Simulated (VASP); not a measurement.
# A VASP study of TlIr (MS2): structure first, properties next, part 2 of 5

Wanted: the relaxed cell of TlIr and its properties. The cell is invented: it takes the structure of a Materials Project entry for LiTlPd2 (space group 139 there), with some of its atoms replaced by other elements, volume scaled by an estimate. It may not be a known or stable phase. The atoms of the start are displaced at random from the sites of a P4/mmm cell.

VASP 6.6.1, plane waves and PAW; the level of theory is named at each step.

Still holding for the runs below: The k-mesh is coarse for a metal.

So far. Step 2 (Rough relaxation of the start cell): It ends with a largest force of 0.007 eV/Å and a pressure of 0.05 GPa.

### Step 3. Full relaxation (MS2)

Level of this step: MS2; plane waves and PAW (Tl_d, Ir); invented cell (VASP).

Properties are meant for the cell that this level of theory prefers, so cell and atoms are relaxed first (ISIF = 3) until forces and stress are small; EDIFFG sets the threshold.

Input file INCAR:

```
SYSTEM = TlIr
PREC = Accurate
ENCUT = 400
EDIFF = 1E-06
NELM = 100
ISMEAR = 1
SIGMA = 0.2
LREAL = .FALSE.
ALGO = Normal
METAGGA = MS2
LASPH = .TRUE.
NBANDS = 17
LORBIT = 11
LWAVE = .FALSE.
LCHARG = .FALSE.
IBRION = 2
NSW = 60
ISIF = 3
EDIFFG = -0.01
```

Input file POSCAR:

```
TlIr
1.0
    3.1284513100      0.0000000000      0.0000000000
    0.0000000000      3.1284513100      0.0000000000
    0.0000000000      0.0000000000      3.5925567700
Tl Ir
1 1
Direct
    0.0000000000      0.0000000000      0.0000000000
    0.5000000000      0.5000000000      0.5000000000
```

Input file KPOINTS:

```
Automatic mesh
0
Gamma
6 6 5
0 0 0
```

PAW data sets: Tl_d and Ir (PBE family, release 64).

The cell reached was symmetrised within 0.01 Å before this step, which raises the operations from 1 to 16, which the run then keeps.

On the command line:

```sh
mpirun -np 1 vasp_std
```

The log of the run:

```text
[banner, memory and clock lines left out]
running    1 mpi-ranks, on    1 nodes
 distrk:  each k-point on    1 cores,    1 groups
 distr:  one band on    1 cores,    1 groups

 POSCAR found type information on POSCAR TlIr
 POSCAR found :  2 types and       2 ions
 [... a notice as in an earlier step ...]

 LDA part: xc-table for (None), standard interpolation
 POSCAR, INCAR and KPOINTS ok, starting setup
 FFT: planning ... GRIDC
 FFT: planning ... GRID_SOFT
 FFT: planning ... GRID
 WAVECAR not read
 entering main loop
       N       E                     dE             d eps       ncg     rms          rms(c)
DAV:   1     0.128463617193E+03    0.12846E+03   -0.91575E+03  1036   0.974E+02
DAV:   2     0.717427544694E+01   -0.12129E+03   -0.11702E+03  1039   0.265E+02
DAV:   3     0.469116507118E+01   -0.24831E+01   -0.24701E+01  1341   0.414E+01
DAV:   4     0.467383748043E+01   -0.17328E-01   -0.17323E-01  1192   0.328E+00
DAV:   5     0.467350638948E+01   -0.33109E-03   -0.33108E-03  1319   0.465E-01    0.189E+01
DAV:   6     0.271133729207E+02    0.22440E+02   -0.30753E+01  1044   0.581E+01    0.975E+00
DAV:   7     0.272527417616E+02    0.13937E+00   -0.60487E-01  1156   0.865E+00    0.611E+00
DAV:   8     0.272926541594E+02    0.39912E-01   -0.18390E-01  1175   0.441E+00    0.568E-01
DAV:   9     0.272985149657E+02    0.58608E-02   -0.16151E-02  1253   0.149E+00    0.361E-01
DAV:  10     0.272998624115E+02    0.13474E-02   -0.35533E-03  1084   0.655E-01    0.583E-02
DAV:  11     0.272998971513E+02    0.34740E-04   -0.21274E-04  1297   0.153E-01    0.223E-02
DAV:  12     0.272998950494E+02   -0.21019E-05   -0.11756E-05  1158   0.359E-02    0.530E-03
DAV:  13     0.272998950565E+02    0.71636E-08   -0.16400E-06   776   0.133E-02
   1 F= 0.27299895E+02 E0= 0.27302195E+02  d E =0.272999E+02
 curvature:   0.00 expect dE= 0.000E+00 dE for cont linesearch  0.000E+00
 trial: gam= 0.00000 g(F)=  0.000E+00 g(S)=  0.159E-01 ort = 0.000E+00 (trialstep = 0.100E+01)
 search vector abs. value=  0.159E-01
 bond charge predicted
       N       E                     dE             d eps       ncg     rms          rms(c)
DAV:   1     0.272547468928E+02   -0.45148E-01   -0.24701E+00  1083   0.125E+01    0.106E+00
DAV:   2     0.272797819134E+02    0.25035E-01   -0.28686E-02  1168   0.175E+00    0.552E-01
DAV:   3     0.272869964021E+02    0.72145E-02   -0.11256E-02  1143   0.103E+00    0.265E-01
DAV:   4     0.272872564070E+02    0.26000E-03   -0.11080E-03  1224   0.317E-01    0.103E-01
DAV:   5     0.272872746381E+02    0.18231E-04   -0.12811E-04  1154   0.108E-01    0.197E-02
DAV:   6     0.272872745955E+02   -0.42613E-07   -0.57568E-06  1168   0.243E-02
   2 F= 0.27287275E+02 E0= 0.27287855E+02  d E =-.126205E-01
[...]
3 F= 0.27283588E+02 E0= 0.27283290E+02  d E =-.163073E-01
[...]
4 F= 0.27288463E+02 E0= 0.27287707E+02  d E =0.487567E-02
 trial-energy change:    0.004876  1 .order    0.004880   -0.010370    0.020129
 step:   0.3931(harm=  0.3931)  dis= 0.00000  next Energy=    27.281825 (dE=-0.176E-02)
 bond charge predicted
       N       E                     dE             d eps       ncg     rms          rms(c)
DAV:   1     0.272284790236E+02   -0.59985E-01   -0.15980E+00  1063   0.126E+01    0.143E+00
DAV:   2     0.272739634453E+02    0.45484E-01   -0.94370E-02  1137   0.319E+00    0.554E-01
DAV:   3     0.272811312962E+02    0.71679E-02   -0.14606E-02  1115   0.136E+00    0.476E-01
DAV:   4     0.272817456016E+02    0.61431E-03   -0.14513E-03  1274   0.389E-01    0.277E-01
DAV:   5     0.272818353627E+02    0.89761E-04   -0.32697E-04  1097   0.137E-01    0.284E-02
DAV:   6     0.272818340651E+02   -0.12976E-05   -0.17779E-05  1263   0.450E-02    0.119E-02
DAV:   7     0.272818364889E+02    0.24239E-05   -0.12848E-06   665   0.109E-02    0.124E-03
DAV:   8     0.272818366579E+02    0.16894E-06   -0.12575E-07   538   0.390E-03
   5 F= 0.27281837E+02 E0= 0.27281323E+02  d E =-.175111E-02
 curvature:  -0.29 expect dE=-0.248E-05 dE for cont linesearch -0.351E-06
 trial: gam= 0.00000 g(F)=  0.000E+00 g(S)=  0.851E-05 ort =-0.127E-03 (trialstep = 0.100E+01)
 search vector abs. value=  0.851E-05
 reached required accuracy - stopping structural energy minimisation
```

The job ended after 1.9 min (1 MPI rank of Intel Xeon Platinum 8488C (Sapphire Rapids), shared host; peak memory 0.14 GiB).

From OUTCAR (step 3):

```text
  LATTYP: Found a simple tetragonal cell.
 ALAT       =     3.1284513100
 C/A-ratio  =     1.1483499067

 Subroutine GETGRP returns: Found 16 space group operations
 (whereof 16 operations were pure point group operations)

The static configuration has the point symmetry D_4h.

 Found     30 irreducible k-points:

   k-points           NKPTS =     30   k-points in BZ     NKDIM =     30   number of bands    NBANDS=     17

   dimension x,y,z NGX =    20 NGY =   20 NGZ =   24
   dimension x,y,z NGXF=    40 NGYF=   40 NGZF=   48

   ENCUT  =  400.0 eV  29.40 Ry    5.42 a.u.   5.10  5.10  5.86*2*pi/ulx,y,z

   NELECT =      22.0000    total number of electrons

 E-fermi :   9.5855

 k-point     1 :       0.0000    0.0000    0.0000
  band No.  band energies     occupation
    ...
      7       6.1859      2.00000
      8       6.5315      2.00000
      9       8.9492      2.00007
     10       8.9492      2.00007
     11       9.3479      2.07049
     12      10.8095     -0.00000
     13      15.7740      0.00000
     14      15.7740      0.00000
     15      15.9406      0.00000
     16      23.3112      0.00000
    ...

 k-point     2 :       0.1667    0.0000    0.0000
  band No.  band energies     occupation
    ...
      7       6.2608      2.00000
      8       6.6913      2.00000
      9       7.7038      2.00000
     10       8.8095      2.00000
     11       8.8787      2.00001
     12      12.4767     -0.00000
     13      12.6790     -0.00000
     14      16.9606      0.00000
     15      17.3941      0.00000
     16      23.1662      0.00000
    ...

  Total       -0.0128756     -0.0128756     -0.0046252      0.0000000     -0.0000000      0.0000000
  in kB       -0.5885974     -0.5885974     -0.2114372      0.0000000     -0.0000000      0.0000000
  external PRESSURE =      -0.4628774 kB  Pullay stress =       0.0000000 kB

  energy-cutoff  :      400.00
  volume of cell :       35.05
      direct lattice vectors                 reciprocal lattice vectors
     3.075395832  0.000000000  0.000000000     0.325161395  0.000000000  0.000000000
     0.000000000  3.075395832  0.000000000     0.000000000  0.325161395  0.000000000
     0.000000000  0.000000000  3.705593309     0.000000000 -0.000000000  0.269862318

 POSITION                                       TOTAL-FORCE (eV/Angst)
 -----------------------------------------------------------------------------------
      0.00000      0.00000      0.00000         0.000000      0.000000      0.000000
      1.53770      1.53770      1.85280         0.000000      0.000000      0.000000
 -----------------------------------------------------------------------------------
    total drift:                                0.000000      0.000000      0.000000

  FREE ENERGIE OF THE ION-ELECTRON SYSTEM (eV)
  ---------------------------------------------------
  free  energy   TOTEN  =        27.2818366579 eV

  energy  without entropy=       27.2802958367  energy(sigma->0) =       27.28132305

 total charge
# of ion       s       p       d       tot
------------------------------------------
    1        0.958   0.729   9.709  11.396
    2        0.536   0.409   7.197   8.142
--------------------------------------------------
tot          1.494   1.138  16.906  19.538

[... 1 part as in an earlier step ...]

[... 7 further parts left out ...]
```

CONTCAR:

```
TlIr
   1.00000000000000
     3.0753958318435646    0.0000000000000000    0.0000000000000000
     0.0000000000000000    3.0753958318435646    0.0000000000000000
     0.0000000000000000    0.0000000000000000    3.7055933094049087
  Tl              Ir
     1     1
Direct
     0.0000000000000000    0.0000000000000000    0.0000000000000000
     0.5000000000000000    0.5000000000000000    0.5000000000000000
```

The run keeps the 16 symmetry operations of its start, so it cannot find a distortion of lower symmetry.

Relaxation path:

| step | energy less that of the first step (eV) | largest force (eV/Å) | pressure (GPa) | volume (Å³) |
| --- | --- | --- | --- | --- |
| 1 | 0.0000 | 0.0000 | -0.39 | 35.16 |
| 2 | -0.0126 | 0.0000 | 0.58 | 34.94 |
| 3 | -0.0163 | 0.0000 | 1.55 | 34.76 |
| 4 | -0.0114 | 0.0000 | -2.96 | 35.61 |
| 5 | -0.0181 | 0.0000 | -0.05 | 35.05 |

| conventional cell, symmetrised | before | after | change |
| --- | --- | --- | --- |
| a (Å) | 3.128 | 3.075 | -1.7 % |
| b (Å) | 3.128 | 3.075 | -1.7 % |
| c (Å) | 3.593 | 3.706 | +3.1 % |
| volume (Å³/atom) | 17.58 | 17.52 | -0.3 % |

Final coordinates:

```xyz
2
Lattice="3.0754 0.0000 0.0000 0.0000 3.0754 0.0000 0.0000 0.0000 3.7056" Properties=species:S:1:pos:R:3 pbc="T T T"
Tl    0.0000    0.0000    0.0000
Ir    1.5377    1.5377    1.8528
```

Numbers from this step:

- irreducible k-points: 30
- symmetry operations: 16
- free energy (TOTEN): 27.28 eV
- energy at zero smearing: 27.28 eV
- Fermi energy: 9.585 eV
- pressure: -0.04629 GPa
- SCF cycles over all ionic steps: 41

It ends with forces that vanish by symmetry and a pressure of -0.05 GPa.

### Step 4. Single point with fields (MS2)

The relaxed cell gets a fresh self-consistent run, on a basis set for its own volume, to fix the density and to check the remaining stress.

INCAR: that of step 3 with these lines changed.

```diff
@@ -14,6 +14,5 @@
 LWAVE = .FALSE.
-LCHARG = .FALSE.
-IBRION = 2
-NSW = 60
-ISIF = 3
-EDIFFG = -0.01
+LCHARG = .TRUE.
+ISIF = 2
+LELF = .TRUE.
+LVHAR = .TRUE.
```

Input file POSCAR:

```
TlIr
1.0
    3.0753958318      0.0000000000      0.0000000000
    0.0000000000      3.0753958318      0.0000000000
    0.0000000000      0.0000000000      3.7055933094
Tl Ir
1 1
Direct
    0.0000000000      0.0000000000      0.0000000000
    0.5000000000      0.5000000000      0.5000000000
```

KPOINTS is that of step 3.

On the command line:

```sh
mpirun -np 1 vasp_std
```

The log of the run:

```text
[... set-up lines as in an earlier step ...]
 entering main loop
       N       E                     dE             d eps       ncg     rms          rms(c)
DAV:   1     0.130567974941E+03    0.13057E+03   -0.90580E+03  1044   0.971E+02
DAV:   2     0.732531165141E+01   -0.12324E+03   -0.11821E+03  1031   0.268E+02
DAV:   3     0.469508802641E+01   -0.26302E+01   -0.26168E+01  1367   0.425E+01
DAV:   4     0.467614158187E+01   -0.18946E-01   -0.18942E-01  1149   0.329E+00
DAV:   5     0.467578038910E+01   -0.36119E-03   -0.36119E-03  1325   0.481E-01    0.191E+01
DAV:   6     0.270979915780E+02    0.22422E+02   -0.30555E+01  1037   0.584E+01    0.980E+00
DAV:   7     0.272353120131E+02    0.13732E+00   -0.56906E-01  1146   0.850E+00    0.598E+00
DAV:   8     0.272750400127E+02    0.39728E-01   -0.18592E-01  1087   0.431E+00    0.608E-01
DAV:   9     0.272803324392E+02    0.52924E-02   -0.13547E-02  1245   0.136E+00    0.350E-01
DAV:  10     0.272815675103E+02    0.12351E-02   -0.33779E-03  1111   0.635E-01    0.483E-02
DAV:  11     0.272815893542E+02    0.21844E-04   -0.17364E-04  1352   0.136E-01    0.223E-02
DAV:  12     0.272815880818E+02   -0.12724E-05   -0.12829E-05  1158   0.363E-02    0.717E-03
DAV:  13     0.272815881032E+02    0.21468E-07   -0.17854E-06   832   0.130E-02
   1 F= 0.27281588E+02 E0= 0.27281075E+02  d E =0.154007E-02
```

Elapsed: 28 s, on 1 MPI rank; peak memory 0.14 GiB.

OUTCAR, selected parts (step 4):

```text
  LATTYP: Found a simple tetragonal cell.
 ALAT       =     3.0753958318
 C/A-ratio  =     1.2049158912

The static configuration has the point symmetry D_4h.

 Found     30 irreducible k-points:

   ENCUT  =  400.0 eV  29.40 Ry    5.42 a.u.   5.02  5.02  6.04*2*pi/ulx,y,z

   NELECT =      22.0000    total number of electrons

 E-fermi :   9.5856

 k-point     1 :       0.0000    0.0000    0.0000
  band No.  band energies     occupation
    ...
      7       6.1859      2.00000
      8       6.5316      2.00000
      9       8.9493      2.00007
     10       8.9493      2.00007
     11       9.3479      2.07049
     12      10.8096     -0.00000
     13      15.7741      0.00000
     14      15.7741      0.00000
     15      15.9407      0.00000
     16      23.3112      0.00000
    ...

 k-point     2 :       0.1667    0.0000    0.0000
  band No.  band energies     occupation
    ...
      7       6.2608      2.00000
      8       6.6913      2.00000
      9       7.7039      2.00000
     10       8.8095      2.00000
     11       8.8788      2.00001
     12      12.4767     -0.00000
     13      12.6790     -0.00000
     14      16.9607      0.00000
     15      17.3942      0.00000
     16      23.1662      0.00000
    ...

  Total       -0.0195116     -0.0195116      0.0078315      0.0000000     -0.0000000      0.0000000
  in kB       -0.8919583     -0.8919583      0.3580126      0.0000000     -0.0000000      0.0000000
  external PRESSURE =      -0.4753013 kB  Pullay stress =       0.0000000 kB

  energy-cutoff  :      400.00
  volume of cell :       35.05
      direct lattice vectors                 reciprocal lattice vectors
     3.075395832  0.000000000  0.000000000     0.325161395  0.000000000  0.000000000
     0.000000000  3.075395832  0.000000000     0.000000000  0.325161395  0.000000000
     0.000000000  0.000000000  3.705593309     0.000000000  0.000000000  0.269862318

 POSITION                                       TOTAL-FORCE (eV/Angst)
 -----------------------------------------------------------------------------------
      0.00000      0.00000      0.00000         0.000000      0.000000      0.000000
      1.53770      1.53770      1.85280         0.000000      0.000000      0.000000
 -----------------------------------------------------------------------------------
    total drift:                               -0.000000      0.000000      0.000000

  FREE ENERGIE OF THE ION-ELECTRON SYSTEM (eV)
  ---------------------------------------------------
  free  energy   TOTEN  =        27.2815881032 eV

  energy  without entropy=       27.2800480371  energy(sigma->0) =       27.28107475

[... 5 parts as in an earlier step ...]

[... 6 further parts left out ...]
```

Numbers from this step:

```
SCF cycles   : 13
Fermi energy : 9.586 eV
pressure     : -0.04753 GPa
```

Valence electrons inside each PAW sphere by angular momentum. Sphere charges, by row:

| atom | s (e) | p (e) | d (e) | tot (e) |
| --- | --- | --- | --- | --- |
| Tl1 | 0.958 | 0.729 | 9.709 | 11.4 |
| Ir2 | 0.536 | 0.409 | 7.197 | 8.142 |

Electrostatic potential energy in the ac plane at fractional y = 0.000, with atoms of Tl within 0.2 Å of it. With pseudopotentials it is smooth inside the atoms' cores, unlike the true potential.

Ten even steps from '0' (-78 eV) to '9' (3 eV):
```
0002479999974200
0013589999985310
1235789999987532
4457899999998754
7788999999999887
9999999999999999
9999999999999999
9999999999999999
9999999999999999
9999999999999999
9999999999999999
9999999999999999
9999999999999999
7788999999999887
4457899999998754
1235789999987532
0013589999985310
0002479999974200
0001478999874100
```
Columns run along a (3.1 Å; values clipped at the 3rd and 97th percentile), rows up along c (3.7 Å). Atoms in or near the plane, at fractional coordinates: Tl at (0.00, 0.00).

ELF in the ac plane at fractional y = 0.000, with atoms of Tl within 0.2 Å of it. It is the smooth field of the valence electrons, not physical close to the nuclei.

Ten even steps from '0' (0.01) to '9' (0.40):
```
0004896444698400
0026986444689620
3469975555579964
8899865656568998
9987666666666789
6655667777766556
4445667888766544
3344578898875443
2334578999875433
2334578999875433
3344578898875443
4445667888766544
6655667777766556
9987666666666789
8899865656568998
3469975555579964
0026986444689620
0004896444698400
9003896444698300
```
Columns run along a (3.1 Å), rows up along c (3.7 Å). Atoms in or near the plane, at fractional coordinates: Tl at (0.00, 0.00).

Valence density in the ac plane at fractional y = 0.000, with atoms of Tl within 0.2 Å of it. It is the smooth field of the valence electrons, not physical close to the nuclei.

Values in e/Å³, 16 rows by 16 columns, each cell a mean:
```
6.5 5.9 4.5 2.9 1.5 0.7 0.4 0.2 0.2 0.2 0.4 0.7 1.5 2.9 4.5 5.9
4.5 4.1 3.1 2.0 1.1 0.5 0.3 0.2 0.2 0.2 0.3 0.5 1.1 2.0 3.1 4.1
2.5 2.3 1.7 1.1 0.6 0.4 0.3 0.2 0.2 0.2 0.3 0.4 0.6 1.1 1.7 2.3
1.1 1.0 0.8 0.5 0.4 0.3 0.2 0.2 0.2 0.2 0.2 0.3 0.4 0.5 0.8 1.0
0.4 0.4 0.4 0.3 0.3 0.2 0.2 0.2 0.2 0.2 0.2 0.2 0.3 0.3 0.4 0.4
0.2 0.2 0.2 0.2 0.2 0.2 0.2 0.2 0.2 0.2 0.2 0.2 0.2 0.2 0.2 0.2
0.1 0.1 0.1 0.2 0.2 0.2 0.2 0.2 0.3 0.2 0.2 0.2 0.2 0.2 0.1 0.1
0.1 0.1 0.1 0.2 0.2 0.2 0.2 0.3 0.3 0.3 0.2 0.2 0.2 0.2 0.1 0.1
0.1 0.1 0.1 0.2 0.2 0.2 0.2 0.2 0.3 0.2 0.2 0.2 0.2 0.2 0.1 0.1
0.2 0.2 0.2 0.2 0.2 0.2 0.2 0.2 0.2 0.2 0.2 0.2 0.2 0.2 0.2 0.2
0.4 0.3 0.3 0.3 0.2 0.2 0.2 0.2 0.2 0.2 0.2 0.2 0.2 0.3 0.3 0.3
0.9 0.9 0.7 0.5 0.4 0.3 0.2 0.2 0.2 0.2 0.2 0.3 0.4 0.5 0.7 0.9
2.2 2.0 1.6 1.0 0.6 0.4 0.3 0.2 0.2 0.2 0.3 0.4 0.6 1.0 1.6 2.0
4.2 3.8 2.9 1.9 1.0 0.5 0.3 0.2 0.2 0.2 0.3 0.5 1.0 1.9 2.9 3.8
6.3 5.7 4.3 2.8 1.5 0.7 0.4 0.2 0.2 0.2 0.4 0.7 1.5 2.8 4.3 5.7
7.5 6.7 5.0 3.2 1.7 0.8 0.4 0.2 0.2 0.2 0.4 0.8 1.7 3.2 5.0 6.7
```
Columns run along a (3.1 Å), rows up along c (3.7 Å). Atoms in or near the plane, at fractional coordinates: Tl at (0.00, 0.00).

In this run the pressure is -0.05 GPa, small enough to go on.

(Part 2 of 5 ends here.)

[Lines on the potential files, build, host, timing and source positions are cut from VASP's logs without a mark.]

[Logs are printed without paths, hosts, clocks, repeated set-up lines and the standing remarks that a program may print on its own settings, such as how far it seeks lower states.]

[Hosts, paths, dates, database ids (printed as entryN), source tags and the programs' standing remarks are cut or masked in the printed files.]

[A measured line is paired with the nearest computed mode of its activity, which favours agreement.]

[In band tables of VASP the shares of atoms and orbitals are scaled to a sum of 1 inside the atoms' spheres.]
